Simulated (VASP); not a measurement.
# Pt3Rh (I4/mmm) in VASP: a series of runs

The runs below take Pt3Rh through single point, with PBEsol.

Program: VASP 6.6.1. These are calculated values, not measurements. Logs are shortened: lines on timing, memory, paths and dates and some standing lists are left out, and cuts for length are marked.

### Step 1. The structure

Symmetry: I4/mmm, No. 139, tetragonal system. Conventional cell: a = 3.912 Å, b = 3.912 Å, c = 7.857 Å, α = 90.00°, β = 90.00°, γ = 90.00°. Pt (site symmetry 4/mmm) has 4 Rh at 2.77 Å and 8 Pt at 2.77 Å as nearest neighbours. Around Pt (site symmetry -4m2) lie 8 Pt at 2.77 Å and 4 Rh at 2.77 Å. Around Rh (site symmetry 4/mmm) lie 12 Pt at 2.77 Å.

The cell comes from a database or a generator and needn't be the stable form of this composition.

### Step 2. Single point, PBEsol

INCAR reads:

```
ALGO     = Fast           # electronic algorithm
EDIFF    = 1E-6           # SCF threshold, eV
ENCUT    = 520            # plane-wave cutoff, eV
GGA      = PS             # functional
ISIF     = 2              # what is computed and relaxed
ISMEAR   = -1             # smearing method
LASPH    = True           # aspherical terms in the spheres
LCHARG   = False          # write CHGCAR
LREAL    = False          # projectors in reciprocal space
LWAVE    = False          # write WAVECAR
NBANDS   = 30             # bands
NELM     = 80             # most SCF steps
PREC     = Accurate       # precision mode
SIGMA    = 0.05           # smearing width, eV
```

KPOINTS reads:

```
k-points
0
Gamma
  10 10 10
```

POSCAR reads:

```
Pt3Rh
1.0
   -1.9559950100      1.9559950100      3.9284657500
    1.9559950100     -1.9559950100      3.9284657500
    1.9559950100      1.9559950100     -3.9284657500
Pt Rh
3 1
Direct
    0.5000000000      0.5000000000      0.0000000000
    0.2500000000      0.7500000000      0.5000000000
    0.7500000000      0.2500000000      0.5000000000
    0.0000000000      0.0000000000      0.0000000000
```

Potentials or basis: VASP PAW PBE potentials, release 64 (Pt, Rh_pv).

Run with:

```console
> cat potpaw_PBE.64/Pt/POTCAR potpaw_PBE.64/Rh_pv/POTCAR > POTCAR
> mpirun -np 1 vasp_std > vasp.out
```

OUTCAR:

```text
EDIFF = 1E-6
   ENCUT = 520
   GGA = PS
   ISIF = 2
   ISMEAR = -1
   LASPH = True
   LREAL = False
   NELM = 80
   PREC = Accurate

 ion  position               nearest neighbor table
   1  0.500  0.500  0.000-   4 2.77   4 2.77   4 2.77   4 2.77   3 2.77   2 2.77   3 2.77   3 2.77
                             2 2.77   2 2.77   3 2.77   2 2.77
   2  0.250  0.750  0.500-   3 2.77   3 2.77   3 2.77   3 2.77   4 2.77   1 2.77   4 2.77   1 2.77
                             4 2.77   4 2.77   1 2.77   1 2.77
   3  0.750  0.250  0.500-   2 2.77   2 2.77   2 2.77   2 2.77   4 2.77   1 2.77   4 2.77   4 2.77
                             1 2.77   1 2.77   4 2.77   1 2.77
   4  0.000  0.000  0.000-   1 2.77   1 2.77   1 2.77   1 2.77   3 2.77   2 2.77   3 2.77   2 2.77
                             3 2.77   3 2.77   2 2.77   2 2.77

  LATTYP: Found a body centered tetragonal cell.
 ALAT       =     3.9119900200
 C/A-ratio  =     2.0084231963

  Lattice vectors:

 A1 = (  -1.9559950100,   1.9559950100,   3.9284657500)
 A2 = (   1.9559950100,  -1.9559950100,   3.9284657500)
 A3 = (   1.9559950100,   1.9559950100,  -3.9284657500)

Analysis of symmetry for initial positions (statically):
=====================================================================
 Subroutine PRICEL returns:
 Original cell was already a primitive cell.

 Routine SETGRP: Setting up the symmetry group for a
 body centered tetragonal supercell.

 Subroutine GETGRP returns: Found 16 space group operations
 (whereof 16 operations were pure point group operations)
 out of a pool of 16 trial point group operations.

The static configuration has the point symmetry D_4h.

Analysis of symmetry for dynamics (positions and initial velocities):
=====================================================================
 Subroutine PRICEL returns:
 Original cell was already a primitive cell.

 Routine SETGRP: Setting up the symmetry group for a
 body centered tetragonal supercell.

 Subroutine GETGRP returns: Found 16 space group operations
 (whereof 16 operations were pure point group operations)
 out of a pool of 16 trial point group operations.

The dynamic configuration has the point symmetry D_4h.

 Subroutine INISYM returns: Found 16 space group operations
 (whereof 16 operations are pure point group operations),
 and found     1 'primitive' translations

----------------------------------------------------------------------------------------

                                     Primitive cell

  volume of cell :      60.1199

  direct lattice vectors                    reciprocal lattice vectors
    -1.955995010  1.955995010  3.928465750     0.000000000  0.255624374  0.127276151
     1.955995010 -1.955995010  3.928465750     0.255624374  0.000000000  0.127276151
     1.955995010  1.955995010 -3.928465750     0.255624374  0.255624374  0.000000000

  length of vectors
     4.804651507  4.804651507  4.804651507     0.285557418  0.285557418  0.361507457

  position of ions in fractional coordinates (direct lattice)
     0.500000000  0.500000000  0.000000000
     0.250000000  0.750000000  0.500000000
     0.750000000  0.250000000  0.500000000
     0.000000000  0.000000000  0.000000000

  ion indices of the primitive-cell ions
   primitive index   ion index
                 1           1
                 2           2
                 3           3
                 4           4

----------------------------------------------------------------------------------------

 KPOINTS: k-points

Automatic generation of k-mesh.
 Grid dimensions read from file:
 generate k-points for:   10   10   10

 Generating k-lattice:

  Cartesian coordinates                     Fractional coordinates (reciprocal lattice)
     0.000000000  0.025562437  0.012727615     0.100000000  0.000000000  0.000000000
     0.025562437  0.000000000  0.012727615     0.000000000  0.100000000  0.000000000
     0.025562437  0.025562437  0.000000000     0.000000000  0.000000000  0.100000000

  Length of vectors
     0.028555742  0.028555742  0.036150746

  Shift w.r.t. Gamma in fractional coordinates (k-lattice)
     0.000000000  0.000000000  0.000000000

 Subroutine IBZKPT returns following result:
 ===========================================

 Found    102 irreducible k-points:

 Following reciprocal coordinates:
            Coordinates               Weight
  0.000000  0.000000  0.000000      1.000000
  0.100000  0.000000  0.000000      8.000000
  0.200000  0.000000  0.000000      8.000000
  0.300000  0.000000  0.000000      8.000000
  0.400000  0.000000 -0.000000      8.000000
  0.500000  0.000000 -0.000000      4.000000
[... 16 lines left out ...]
  0.300000  0.300000  0.000000      8.000000
  0.400000  0.300000  0.000000     16.000000
 [... further k-points ...]
   k-points           NKPTS =    102   k-points in BZ     NKDIM =    102   number of bands    NBANDS=     30
   number of dos      NEDOS =    301   number of ions     NIONS =      4
   total plane-waves  NPLWV =  46656
   dimension x,y,z NGX =    36 NGY =   36 NGZ =   36
   dimension x,y,z NGXF=    72 NGYF=   72 NGZF=   72
   ions per type =               3   1
   NGX,Y,Z   is equivalent  to a cutoff of  12.46, 12.46, 12.46 a.u.
   NGXF,Y,Z  is equivalent  to a cutoff of  24.91, 24.91, 24.91 a.u.
 SYSTEM =  unknown system
   PREC   = accura    normal or accurate (medium, high low for compatibility)
   ISTART =      0    job   : 0-new  1-cont  2-samecut
   ICHARG =      2    charge: 1-file 2-atom 10-const
   ISPIN  =      1    spin polarized calculation?
   LNONCOLLINEAR =      F non collinear calculations
   LSORBIT =      F    spin-orbit coupling
   LASPH  =      T    aspherical Exc in radial PAW
   ENCUT  =  520.0 eV  38.22 Ry    6.18 a.u.   8.93  8.93  8.93*2*pi/ulx,y,z
   NELM   =     80;   NELMIN=  2; NELMDL= -5     # of ELM steps
   EDIFF  = 0.1E-05   stopping-criterion for ELM
   LREAL  =      F    real-space projection
   EDIFFG = 0.1E-04   stopping-criterion for IOM
   NSW    =      0    number of steps for IOM
   IBRION =     -1    ionic relax: 0-MD 1-quasi-New 2-CG
   NFREE  =      0    steps in history (QN), initial steepest desc. (CG)
   ISIF   =      2    stress and relaxation
   ISYM   =      2    0-nonsym 1-usesym 2-fastsym
   POTIM  = 0.5000    time-step for ionic-motion
   TEBEG  =    0.0;   TEEND  =   0.0 temperature during run
   PSTRESS=    0.0 pullay stress
   NELECT =      45.0000    total number of electrons
   NUPDOWN=      -1.0000    fix difference up-down
   EMIN   =  10.00;   EMAX   =-10.00  energy-range for DOS
   EFERMI =   0.00;   METHOD = LEGACY
   ISMEAR =    -1;   SIGMA  =   0.05  broadening in eV -4-tet -1-fermi 0-gaus
   EFERMI_NEDOS =   21; number of points for ismear=-14 and -15
   IALGO  =     68    algorithm
   IMIX   =      4    mixing-type and parameters
     AMIX     =   0.40;   BMIX     =  1.00
     AMIX_MAG =   1.60;   BMIX_MAG =  1.00
  volume/ion in A,a.u.               =      15.03       101.43
  Fermi-wavevector in a.u.,A,eV,Ry     =   1.486413  2.808913 30.061037  2.209424
  Thomas-Fermi vector in A             =   2.599703
   LORBIT       =      0    0 simple, 1 ext, 2 COOP (PROOUT), +10 PAW based schemes
   GGA     = PS    functional components
   LHFCALC =     F    Hartree Fock is set to
   AEXX    =    0.0000 exact exchange contribution
   IVDW    =     0    specifies the selected vdW correction
   LEPSILON=     F    determine dielectric tensor
   LRPA    =     F    only Hartree local field effects (RPA)
 non-spin polarized calculation
 RMM-DIIS sequential band-by-band and
  energy-cutoff  :      520.00
  volume of cell :       60.12
 maximum number of plane-waves:      1639
   NGX = 17   NGY = 17   NGZ = 17

 number of electron      44.9999996 magnetization

 Free energy of the ion-electron system (eV)
  ---------------------------------------------------
  ext. energy  EPLUGINS =         0.00000000
  ---------------------------------------------------
  free energy    TOTEN  =       -29.07241415 eV

  energy without entropy =      -29.00571009  energy(sigma->0) =      -29.03906212

 E-fermi :  10.9407     XC(G=0): -13.6515

 val. band max:       10.9398964806   @ k =  -0.4000   0.5000   0.2000
 cond. band min:      10.9411843106   @ k =  -0.3000  -0.4000   0.3000
 fundamental gap:      0.0012878299
 Fermi energy:        10.9407195783

 k-point     1 :       0.0000    0.0000    0.0000
  band No.  band energies     occupation
      1     -35.4666      2.00000
      2     -35.4586      2.00000
      3     -35.4586      2.00000
      4       1.2206      2.00000
      5       4.1565      2.00000
      6       4.5507      2.00000
[... 22 lines left out ...]
     29      19.0417      0.00000
     30      19.6057      0.00000

 k-point     2 :       0.1000    0.0000    0.0000
  band No.  band energies     occupation
      1     -35.4667      2.00000
      2     -35.4591      2.00000
      3     -35.4587      2.00000
      4       1.3848      2.00000
      5       4.2663      2.00000
      6       4.6464      2.00000
[... 22 lines left out ...]
     29      19.5720      0.00000
     30      20.1110      0.00000

 k-point     3 :       0.2000    0.0000    0.0000
  band No.  band energies     occupation
      1     -35.4668      2.00000
      2     -35.4606      2.00000
      3     -35.4589      2.00000
      4       1.8606      2.00000
      5       4.5826      2.00000
      6       4.9281      2.00000
[... 22 lines left out ...]
     29      19.9729      0.00000
     30      20.5547      0.00000

 k-point     4 :       0.3000    0.0000    0.0000
  band No.  band energies     occupation
      1     -35.4671      2.00000
      2     -35.4623      2.00000
      3     -35.4592      2.00000
      4       2.5937      2.00000
      5       5.0559      2.00000
      6       5.2975      2.00000
[... 22 lines left out ...]
     29      20.3155      0.00000
     30      20.9063      0.00000

 k-point     5 :       0.4000    0.0000   -0.0000
  band No.  band energies     occupation
      1     -35.4673      2.00000
      2     -35.4637      2.00000
      3     -35.4594      2.00000
      4       3.4729      2.00000
      5       5.2758      2.00000
      6       5.4265      2.00000
[... 22 lines left out ...]
     29      20.5691      0.00000
     30      20.9723      0.00000
[... 526 lines left out ...]
     29      17.5183      0.00000
     30      18.6238      0.00000

 k-point    22 :      -0.2000    0.2000    0.0000
  band No.  band energies     occupation
      1     -35.4667      2.00000
      2     -35.4616      2.00000
      3     -35.4596      2.00000
      4       2.2190      2.00000
      5       4.7144      2.00000
      6       5.2965      2.00000
[... 22 lines left out ...]
     29      17.0027      0.00000
     30      18.8058      0.00000

 k-point    23 :       0.3000    0.3000    0.0000
  band No.  band energies     occupation
      1     -35.4673      2.00000
      2     -35.4621      2.00000
      3     -35.4611      2.00000
      4       3.6100      2.00000
      5       4.7923      2.00000
      6       4.9811      2.00000
[... 22 lines left out ...]
     29      19.0456      0.00000
     30      19.8878      0.00000

 k-point    24 :       0.4000    0.3000    0.0000
  band No.  band energies     occupation
      1     -35.4672      2.00000
      2     -35.4626      2.00000
      3     -35.4614      2.00000
      4       3.8921      2.00000
      5       4.5810      2.00000
      6       4.9320      2.00000
[... 22 lines left out ...]
     29      19.1298      0.00000
     30      20.7935      0.00000

 [... further k-points ...]

------------------------ aborting loop because EDIFF is reached ----------------------------------------

  FORCE on cell =-STRESS in cart. coord.  units (eV):
  Direction    XX          YY          ZZ          XY          YZ          ZX
  --------------------------------------------------------------------------------------
  -------------------------------------------------------------------------------------
  Total       -2.6699679     -2.6699679     -2.8037052      0.0000000     -0.0000000      0.0000000
  in kB      -71.1538128    -71.1538128    -74.7178694      0.0000000     -0.0000000      0.0000000
  external PRESSURE =     -72.3418317 kB  Pullay stress =       0.0000000 kB

 VOLUME and BASIS-vectors are now :
 -----------------------------------------------------------------------------
  energy-cutoff  :      520.00
  volume of cell :       60.12
      direct lattice vectors                 reciprocal lattice vectors
    -1.955995010  1.955995010  3.928465750     0.000000000  0.255624374  0.127276151
     1.955995010 -1.955995010  3.928465750     0.255624374  0.000000000  0.127276151
     1.955995010  1.955995010 -3.928465750     0.255624374  0.255624374  0.000000000

 POSITION                                       TOTAL-FORCE (eV/Angst)
 -----------------------------------------------------------------------------------
      0.00000      0.00000      3.92847         0.000000      0.000000      0.000000
      1.95600      0.00000      1.96423        -0.000000     -0.000000      0.000000
      0.00000      1.95600      1.96423         0.000000      0.000000     -0.000000
      0.00000      0.00000      0.00000         0.000000      0.000000      0.000000
 -----------------------------------------------------------------------------------
    total drift:                               -0.000000      0.000000      0.000000

  FREE ENERGIE OF THE ION-ELECTRON SYSTEM (eV)
  ---------------------------------------------------
  free  energy   TOTEN  =       -29.0724141516 eV

  energy  without entropy=      -29.0057100884  energy(sigma->0) =      -29.03906212
```

Run time: 3.2 min. Hardware: 1 thread of Intel Xeon Platinum 8488C (Sapphire Rapids), shared host; peak memory 0.32 GiB.

What came out:

```
Free energy            : -29.0724 eV
Pressure               : -7.2 GPa
Band gap on the k mesh : none (metal or under the smearing width)
```

Stress tensor (GPa, compression positive):
```
-7.12  0.00  0.00
 0.00 -7.12  0.00
 0.00  0.00 -7.47
```

Caveat: the PAW data sets were made with another functional, which shifts forces and pressure a little.

### Step 3. Single point, PBEsol

INCAR reads:

```
SYSTEM = Pt3Rh
PREC     = Accurate       ! precision mode
ENCUT    = 520            ! plane-wave cutoff, eV
EDIFF    = 1E-6           ! SCF threshold, eV
ISMEAR   = -1             ! smearing method
SIGMA    = 0.05           ! smearing width, eV
LREAL    = .False.        ! projectors in reciprocal space
LASPH    = .True.         ! aspherical terms in the spheres
NELM     = 60             ! most SCF steps
ALGO     = Fast           ! electronic algorithm
ISIF     = 2              ! what is computed and relaxed
LWAVE    = .False.        ! write WAVECAR
LCHARG   = .False.        ! write CHGCAR
GGA      = PS             ! functional
NBANDS   = 30             ! bands
```

KPOINTS reads:

```
regular mesh
0
Gamma
  10 10 10
  0 0 0
```

POSCAR is that of step 2.

Potentials or basis: VASP PAW PBE potentials, release 64 (Pt, Rh_pv).

Run with:

```console
> cat potpaw_PBE.64/Pt/POTCAR potpaw_PBE.64/Rh_pv/POTCAR > POTCAR
> mpirun -np 1 vasp_std > vasp.out
```

Wall time 2.8 min (1 thread of Intel Xeon Platinum 8488C (Sapphire Rapids), shared host); peak memory 0.32 GiB.

It converged, with:

```yaml
Free_energy: -29.0724 eV
Pressure: -7.2 GPa
Band_gap_on_the_k_mesh: none (metal or under the smearing width)
```

Stress tensor (GPa, compression positive):
```
-7.12  0.00  0.00
 0.00 -7.12  0.00
 0.00  0.00 -7.47
```

Levels at points of the mesh, in eV from the Fermi level:
| k point | band 21 | band 22 | band 23 | band 24 | band 25 | band 26 |
| --- | --- | --- | --- | --- | --- | --- |
| (0.00, 0.00, 0.00) | 0.48 | 0.57 | 0.57 | 0.69 | 1.96 | 7.21 |
| (0.50, 0.00, 0.00) | -1.37 | -0.47 | -0.22 | 0.03 | 0.28 | 4.20 |
| (0.50, 0.50, 0.00) | -0.16 | 0.08 | 0.13 | 0.15 | 0.24 | 1.92 |
| (0.50, 0.50, 0.50) | 0.19 | 0.47 | 0.55 | 0.55 | 0.69 | 2.04 |

Caveat: the PAW data sets were made with another functional, which shifts forces and pressure a little.

### Step 4. Single point, PBEsol (volume scaled by 1.02)

INCAR reads:

```
ALGO     = Fast           # electronic algorithm
EDIFF    = 1E-7           # SCF threshold, eV
ENCUT    = 520            # plane-wave cutoff, eV
GGA      = PS             # functional
ISIF     = 2              # what is computed and relaxed
ISMEAR   = -1             # smearing method
LASPH    = True           # aspherical terms in the spheres
LCHARG   = False          # write CHGCAR
LREAL    = False          # projectors in reciprocal space
LWAVE    = False          # write WAVECAR
NBANDS   = 30             # bands
NELM     = 80             # most SCF steps
PREC     = Accurate       # precision mode
SIGMA    = 0.05           # smearing width, eV
```

KPOINTS reads:

```
k-points
0
Gamma
  10 10 10
```

POSCAR reads:

```
Pt3Rh
1.0
   -1.9689489969      1.9689489969      3.9544828377
    1.9689489969     -1.9689489969      3.9544828377
    1.9689489969      1.9689489969     -3.9544828377
Pt Rh
3 1
Direct
    0.5000000000      0.5000000000      0.0000000000
    0.2500000000      0.7500000000      0.5000000000
    0.7500000000      0.2500000000      0.5000000000
    0.0000000000      0.0000000000      0.0000000000
```

Run with:

```console
> cat potpaw_PBE.64/Pt/POTCAR potpaw_PBE.64/Rh_pv/POTCAR > POTCAR
> mpirun -np 1 vasp_std > vasp.out
```

It took 3.5 min on 1 thread of Intel Xeon Platinum 8488C (Sapphire Rapids), shared host; peak memory 0.32 GiB.

It converged, with:

```yaml
Free_energy: -29.0011 eV
Pressure: -11.9 GPa
Band_gap_on_the_k_mesh: none (metal or under the smearing width)
```

Stress tensor (GPa, compression positive):
```
-11.81   0.00   0.00
  0.00 -11.81   0.00
  0.00   0.00 -12.16
```

Levels at points of the mesh, in eV from the Fermi level:
```
           k point  band 20  band 21  band 22  band 23  band 24  band 25  band 26  band 27
(0.00, 0.00, 0.00)     0.13     0.46     0.54     0.54     0.67     1.99     7.07     7.65
(0.50, 0.00, 0.00)    -1.65    -1.31    -0.46    -0.21     0.03     0.28     4.12     4.54
(0.50, 0.50, 0.00)    -0.28    -0.09     0.07     0.12     0.15     0.23     1.87     2.09
(0.50, 0.50, 0.50)     0.07     0.18     0.45     0.53     0.53     0.67     2.07     2.07
```

Caveat: the PAW data sets were made with another functional, which shifts forces and pressure a little.
